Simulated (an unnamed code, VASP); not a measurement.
**Cross-check of GaCuSe2 between VASP and the unnamed code**

Wanted: the spread between two codes on one cell, functional and k mesh. The cell is taken from a series of runs on this material, whose earlier steps may have relaxed, scaled, displaced or heated it; both programs get it as it stands.

Calculated with the unnamed code; plane waves, with VASP 6.6.1 beside it; PBE, spin-orbit coupling.

## Step 1: The structure

The structure is tetragonal, space group I-42d (No. 122). The conventional cell has a = 5.619 Å, b = 5.619 Å, c = 11.026 Å, α = 90.00°, β = 90.00°, γ = 90.00°. Ga has 4 Se at 2.42 Å nearest. Nearest to Cu lie 4 Se at 2.42 Å. Se has 2 Ga at 2.42 Å and 2 Cu at 2.42 Å nearest. Farther neighbours and most contacts between anions are not listed.

Structure file:

```xyz
8
Lattice="-2.8096 2.8096 5.5130 2.8096 -2.8096 5.5130 2.8096 2.8096 -5.5130" Properties=species:S:1:pos:R:3 pbc="T T T"
Ga    0.0000    0.0000    5.5130
Ga    2.8096    0.0000    2.7565
Cu    0.0000    0.0000    0.0000
Cu    0.0000    2.8096    2.7565
Se    1.4083    1.4048    1.3783
Se    1.4048    4.2108   -1.3783
Se    1.4013    1.4048    6.8913
Se    1.4048   -1.4013    4.1348
```

## Step 2: VASP: single point, PBE, spin-orbit coupling

A single point takes one fixed geometry, so differences don't come from the geometry; what else differs is listed under the comparison.

Lines of VASP's logs that name or quote its potential files are left out.

File INCAR:

```
SYSTEM = GaCuSe2
PREC = Accurate
ENCUT = 600
EDIFF = 1E-06
NELM = 200
ISMEAR = -1
SIGMA = 0.02
LREAL = .FALSE.
ALGO = Normal
GGA = PE
LNONCOLLINEAR = .TRUE.
MAGMOM = 0 0 0 0 0 0 0 0 0 0 0 0 0 0 0 0 0 0 0 0 0 0 0 0
NBANDS = 88
GGA_COMPAT = .FALSE.
LASPH = .TRUE.
LSORBIT = .TRUE.
LMAXMIX = 4
LORBIT = 11
LWAVE = .FALSE.
LCHARG = .FALSE.
ISIF = 2
EFERMI = MIDGAP
KPAR = 2
```

File POSCAR:

```
GaCuSe2
1.0
   -2.8095500000      2.8095500000      5.5130000000
    2.8095500000     -2.8095500000      5.5130000000
    2.8095500000      2.8095500000     -5.5130000000
Ga Cu Se
2 2 4
Direct
    0.5000000000      0.5000000000      0.0000000000
    0.2500000000      0.7500000000      0.5000000000
    0.0000000000      0.0000000000      0.0000000000
    0.7500000000      0.2500000000      0.5000000000
    0.3750000000      0.3756200000      0.5006200000
    0.6243800000      0.1250000000      0.9993800000
    0.8750000000      0.8743800000      0.4993800000
    0.1256200000      0.6250000000      0.0006200000
```

File KPOINTS:

```
Automatic mesh
0
Gamma
6 6 6
0 0 0
```

Potentials, in the order of the species: Ga_d, Cu and Se (PBE family, release 64).

Started as:

```bash
$ mpirun -np 2 vasp_ncl
```

Numbers of over 12 decimals in the logs are rounded to 6 here.

The log of the run:

```text
[banner, memory and clock lines left out]
running    2 mpi-ranks, on    1 nodes
 distrk:  each k-point on    1 cores,    2 groups
 distr:  one band on    1 cores,    1 groups

 POSCAR found type information on POSCAR GaCuSe
 POSCAR found :  3 types and       8 ions
 LDA part: xc-table for (Slater+PW92), standard interpolation
 POSCAR, INCAR and KPOINTS ok, starting setup
 FFT: planning ... GRIDC
 FFT: planning ... GRID_SOFT
 FFT: planning ... GRID
 WAVECAR not read
 entering main loop
       N       E                     dE             d eps       ncg     rms          rms(c)
DAV:   1     0.881460927165E+03    0.88146E+03   -0.31993E+04  7816   0.241E+03
DAV:   2     0.181470031240E+03   -0.69999E+03   -0.66680E+03  7216   0.714E+02
DAV:   3    -0.762955223871E+01   -0.18910E+03   -0.17812E+03  8216   0.273E+02
DAV:   4    -0.315625878128E+02   -0.23933E+02   -0.23364E+02 10200   0.964E+01
DAV:   5    -0.326460023948E+02   -0.10834E+01   -0.10691E+01 10440   0.229E+01    0.119E+01
DAV:   6    -0.326298182891E+02    0.16184E-01   -0.25326E+01 10040   0.856E+01    0.860E+00
DAV:   7    -0.310220428370E+02    0.16078E+01   -0.72478E+00 10200   0.669E+01    0.351E+00
DAV:   8    -0.312185868609E+02   -0.19654E+00   -0.30308E+00 11392   0.197E+01    0.282E+00
DAV:   9    -0.311248215058E+02    0.93765E-01   -0.68889E-01 10456   0.158E+01    0.438E-01
DAV:  10    -0.311281224924E+02   -0.33010E-02   -0.49201E-02 10456   0.274E+00    0.202E-01
DAV:  11    -0.311286921063E+02   -0.56961E-03   -0.33386E-03 11632   0.588E-01    0.105E-01
DAV:  12    -0.311290791759E+02   -0.38707E-03   -0.10992E-03  8968   0.312E-01    0.384E-02
DAV:  13    -0.311290725980E+02    0.65779E-05   -0.17682E-04 10088   0.243E-01    0.213E-02
DAV:  14    -0.311290683540E+02    0.42440E-05   -0.44551E-05 10096   0.114E-01    0.746E-03
DAV:  15    -0.311290724804E+02   -0.41264E-05   -0.19602E-05  8864   0.239E-02    0.618E-03
DAV:  16    -0.311290729978E+02   -0.51745E-06   -0.37527E-07  5112   0.770E-03
   1 F= -.31129073E+02 E0= -.31129068E+02  d E =-.985554E-05  mag=    -0.0000     0.0000     0.0000
```

From OUTCAR (step 2):

```text
ion  position               nearest neighbor table
   1  0.500  0.500  0.000-   7 2.42   8 2.42   5 2.42   6 2.42
   2  0.250  0.750  0.500-   5 2.42   6 2.42   8 2.42   7 2.42
   3  0.000  0.000  0.000-   6 2.42   8 2.42   7 2.42   5 2.42
   4  0.750  0.250  0.500-   5 2.42   7 2.42   6 2.42   8 2.42
   5  0.375  0.376  0.501-   2 2.42   1 2.42   4 2.42   3 2.42
   6  0.624  0.125  0.999-   2 2.42   1 2.42   4 2.42   3 2.42
   7  0.875  0.874  0.499-   1 2.42   2 2.42   3 2.42   4 2.42
   8  0.126  0.625  0.001-   1 2.42   2 2.42   3 2.42   4 2.42

  LATTYP: Found a body centered tetragonal cell.
 ALAT       =     5.6191000000
 C/A-ratio  =     1.9622359453

 Subroutine GETGRP returns: Found  8 space group operations
 (whereof  4 operations were pure point group operations)

The static configuration has the point symmetry S_4 .
 The point group associated with its full space group is D_2d.

 Found     41 irreducible k-points:

   k-points           NKPTS =     41   k-points in BZ     NKDIM =     41   number of bands    NBANDS=     88

   dimension x,y,z NGX =    54 NGY =   54 NGZ =   54
   dimension x,y,z NGXF=   108 NGYF=  108 NGZF=  108

   ENCUT  =  600.0 eV  44.10 Ry    6.64 a.u.  13.57 13.57 13.57*2*pi/ulx,y,z

   NELECT =      72.0000    total number of electrons

 k-points in reciprocal lattice and weights: Automatic mesh
   0.00000000  0.00000000  0.00000000       0.005
   0.16666667 -0.00000000  0.00000000       0.037
   0.33333333 -0.00000000  0.00000000       0.037
   0.50000000 -0.00000000  0.00000000       0.019
   0.16666667  0.16666667  0.00000000       0.019
  -0.16666667 -0.16666667 -0.00000000       0.019
   0.33333333  0.16666667  0.00000000       0.037
  -0.33333333 -0.16666667 -0.00000000       0.037
   0.50000000  0.16666667  0.00000000       0.037
[...]
-0.33333333 -0.33333333  0.33333333       0.009
   0.50000000  0.50000000  0.50000000       0.005

 average (electrostatic) potential at core
       1 -66.9405       2 -66.9405       3 -66.4393       4 -66.4393       5 -54.6817
       6 -54.6817       7 -54.6817       8 -54.6817

 E-fermi :   4.1781

 k-point     1 :       0.0000    0.0000    0.0000
  band No.  band energies     occupation
    ...
     68       3.8342      1.00000
     69       3.9679      0.99997
     70       3.9679      0.99997
     71       4.0678      0.99600
     72       4.0678      0.99600
     73       4.2881      0.00406
     74       4.2881      0.00406
     75       5.9510      0.00000
     76       5.9510      0.00000
     77       6.3187      0.00000
    ...

 k-point     2 :       0.1667   -0.0000    0.0000
  band No.  band energies     occupation
    ...
     68       3.1925      1.00000
     69       3.6391      1.00000
     70       3.6944      1.00000
     71       3.8906      1.00000
     72       3.9396      0.99999
     73       5.2189      0.00000
     74       5.2337      0.00000
     75       6.3646      0.00000
     76       6.3831      0.00000
     77       6.5563      0.00000
    ...

 k-point     3 :       0.3333   -0.0000    0.0000
  band No.  band energies     occupation
    ...
     68       2.9450      1.00000
     69       3.1580      1.00000
     70       3.2076      1.00000
     71       3.6456      1.00000
     72       3.6902      1.00000
     73       5.9358      0.00000
     74       5.9756      0.00000
     75       6.5114      0.00000
     76       6.5504      0.00000
     77       7.3299      0.00000
    ...

  Total        3.2213257      3.2213257      3.3935648      0.0000000      0.0000000      0.0000000
  in kB       29.6499319     29.6499319     31.2352665      0.0000000      0.0000000      0.0000000
  external PRESSURE =      30.1783768 kB  Pullay stress =       0.0000000 kB

  energy-cutoff  :      600.00
  volume of cell :      174.07
      direct lattice vectors                 reciprocal lattice vectors
    -2.809550000  2.809550000  5.513000000     0.000000000  0.177964443  0.090694722
     2.809550000 -2.809550000  5.513000000     0.177964443  0.000000000  0.090694722
     2.809550000  2.809550000 -5.513000000     0.177964443  0.177964443  0.000000000

 POSITION                                       TOTAL-FORCE (eV/Angst)
 -----------------------------------------------------------------------------------
      0.00000      0.00000      5.51300        -0.000000     -0.000000     -0.000000
      2.80955     -0.00000      2.75650        -0.000000     -0.000000      0.000000
      0.00000      0.00000      0.00000        -0.000000     -0.000000      0.000000
     -0.00000      2.80955      2.75650        -0.000000     -0.000000     -0.000000
      1.40826      1.40478      1.37825        -0.381846     -0.000000      0.000000
      1.40477      4.21084     -1.37825        -0.000000      0.381846      0.000000
      1.40129      1.40477      6.89125         0.381846     -0.000000      0.000000
      1.40478     -1.40129      4.13475        -0.000000     -0.381846      0.000000
 -----------------------------------------------------------------------------------
    total drift:                               -0.000002     -0.000002     -0.000003

  FREE ENERGIE OF THE ION-ELECTRON SYSTEM (eV)
  ---------------------------------------------------
  free  energy   TOTEN  =       -31.1290729978 eV

  energy  without entropy=      -31.1290631423  energy(sigma->0) =      -31.12906807

 Spin-Orbit-Coupling matrix elements
 Ion:    1  E_soc:     -0.0117820
 Ion:    2  E_soc:     -0.0117820
 Ion:    3  E_soc:     -0.0104113
 Ion:    4  E_soc:     -0.0104113
 Ion:    5  E_soc:     -0.0377278
 Ion:    6  E_soc:     -0.0377278
 Ion:    7  E_soc:     -0.0377278
 Ion:    8  E_soc:     -0.0377278

 total charge
# of ion       s       p       d       tot
------------------------------------------
    1        0.873   0.742  10.027  11.642
    2        0.873   0.742  10.027  11.642
    3        0.364   0.334   9.276   9.974
    4        0.364   0.334   9.276   9.974
    5        1.444   2.395   0.050   3.889
    6        1.444   2.395   0.050   3.889
    7        1.444   2.395   0.050   3.889
    8        1.444   2.395   0.050   3.889
--------------------------------------------------
tot          8.251  11.730  38.806  58.788

 magnetization (x)
# of ion       s       p       d       tot
------------------------------------------
    1        0.000  -0.000  -0.000   0.000
    2        0.000   0.000  -0.000  -0.000
    3        0.000   0.000   0.000   0.000
    4        0.000  -0.000  -0.000  -0.000
    5       -0.000  -0.000   0.000  -0.000
    6        0.000  -0.000   0.000  -0.000
    7        0.000   0.000  -0.000   0.000
    8        0.000   0.000  -0.000   0.000
--------------------------------------------------
tot          0.000  -0.000  -0.000  -0.000

 magnetization (y)
# of ion       s       p       d       tot
------------------------------------------
    1       -0.000   0.000   0.000  -0.000
    2       -0.000   0.000   0.000  -0.000
    3        0.000   0.000   0.000   0.000
    4        0.000   0.000   0.000   0.000
    5        0.000  -0.000   0.000  -0.000
    6       -0.000  -0.000   0.000  -0.000
    7        0.000   0.000   0.000   0.000
    8        0.000   0.000  -0.000   0.000
--------------------------------------------------
tot         -0.000  -0.000   0.000   0.000

 magnetization (z)
# of ion       s       p       d       tot
------------------------------------------
    1        0.000   0.000   0.000   0.000
    2       -0.000  -0.000  -0.000  -0.000
    3       -0.000   0.000   0.000   0.000
    4        0.000  -0.000  -0.000  -0.000
    5        0.000  -0.000  -0.000  -0.000
    6        0.000  -0.000   0.000  -0.000
    7       -0.000  -0.000   0.000  -0.000
    8       -0.000   0.000   0.000  -0.000
--------------------------------------------------
tot         -0.000  -0.000  -0.000  -0.000

[... 3 further parts left out ...]
```

This run has no spin polarisation, so a moment on Cu, if there is one, isn't seen. The gap is read on the k-mesh alone, so it is an upper bound where the band edges lie off the mesh.

(Part 1 of 2 ends here.)

[Lines on the potential files, build, host, timing and source positions are cut from VASP's logs without a mark.]

[Logs are printed without paths, hosts, clocks, repeated set-up lines and the standing remarks that a program may print on its own settings, such as how far it seeks lower states.]

[Hosts, paths, dates, database ids (printed as entryN), source tags and the programs' standing remarks are cut or masked in the printed files.]

[VASP runs that did not converge can be left out without a line of their own.]
